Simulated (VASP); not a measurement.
Wanted: the native input for a VASP 6.6.1 run.

```
Task                   : single point
Functional             : PBE
Potentials or basis    : VASP PAW PBE potentials, release 64 (Zn, Ca_sv, Sb)
Cutoff                 : 520 eV
k mesh                 : 2 × 2 × 2
Occupations            : gaussian, width 0.1 eV
Spin                   : no spin polarisation
Dipole correction      : no
Further INCAR settings : LREAL = Auto; ALGO = Fast; EDIFF = 1e-07; NBANDS = 97
```

The structure of Ca4Zn7Sb8 (a cell with a defect) lies in POSCAR:

```
Ca4Zn7Sb8
1.0
    8.9944926200      0.0000003600      0.0000000000
   -4.4972460000      7.7894592800      0.0000000000
    0.0000000000      0.0000000000      7.5585330000
Zn Ca Sb
7 4 8
Direct
    0.1745711403      0.3367549457      0.6356443770
    0.3277403551      0.1543705203      0.3769810888
    0.3277475783      0.6722974848      0.3769620375
    0.6632994601      0.3367845786      0.6355312598
    0.8337400481      0.1663446272      0.3602730847
    0.6633342796      0.8255757595      0.6355882815
    0.8456279775      0.6722966906      0.3770156193
   -0.0005787338      0.0006723188      0.0017895007
   -0.0005906995      0.4977399407      0.0018048476
    0.5023456750      0.0006224847      0.0017449153
    0.5003308781      0.4996469819     -0.0083665706
    0.1714556438      0.3351934768      0.2587049630
    0.3280662733      0.1549970079      0.7365659447
    0.1670326316      0.8329861813      0.2467388844
    0.3280609860      0.6720144100      0.7365377647
    0.6648447072      0.3351957648      0.2586687126
    0.8337447625      0.1663967489      0.7354943082
    0.6648458298      0.8285966366      0.2586867055
    0.8450416093      0.6720285077      0.7365849961
```

The input as run:

INCAR

```
ALGO     = Fast           # electronic algorithm
EDIFF    = 1E-7           # SCF threshold, eV
ENCUT    = 520            # plane-wave cutoff, eV
GGA      = PE             # functional
ISIF     = 2              # what is computed and relaxed
ISMEAR   = 0              # smearing method
LASPH    = T              # aspherical terms in the spheres
LCHARG   = F              # write CHGCAR
LREAL    = Auto         
LWAVE    = F              # write WAVECAR
NBANDS   = 97             # bands
NELM     = 100            # most SCF steps
PREC     = Accurate       # precision mode
SIGMA    = 0.1            # smearing width, eV
```

KPOINTS

```
k-points
0
Gamma
  2 2 2
```

Potentials or basis: VASP PAW PBE potentials, release 64 (Zn, Ca_sv, Sb).

Run with:

```console
$ cat potpaw_PBE.64/Zn/POTCAR potpaw_PBE.64/Ca_sv/POTCAR potpaw_PBE.64/Sb/POTCAR > POTCAR
$ mpirun -np 1 vasp_std > vasp.out
```

It gave:

```
Pressure               : -1.2 GPa
Largest force          : 0.020 eV/Å
Band gap on the k mesh : none (metal or under the smearing width)
```

Caveat: the k mesh is coarse (spacing up to 0.42 Å⁻¹), so the values aren't converged.

Wall time 19 min on 1 thread of Intel(R) Xeon(R) 6975P-C (Granite Rapids) (shared host), peak memory 0.74 GiB.
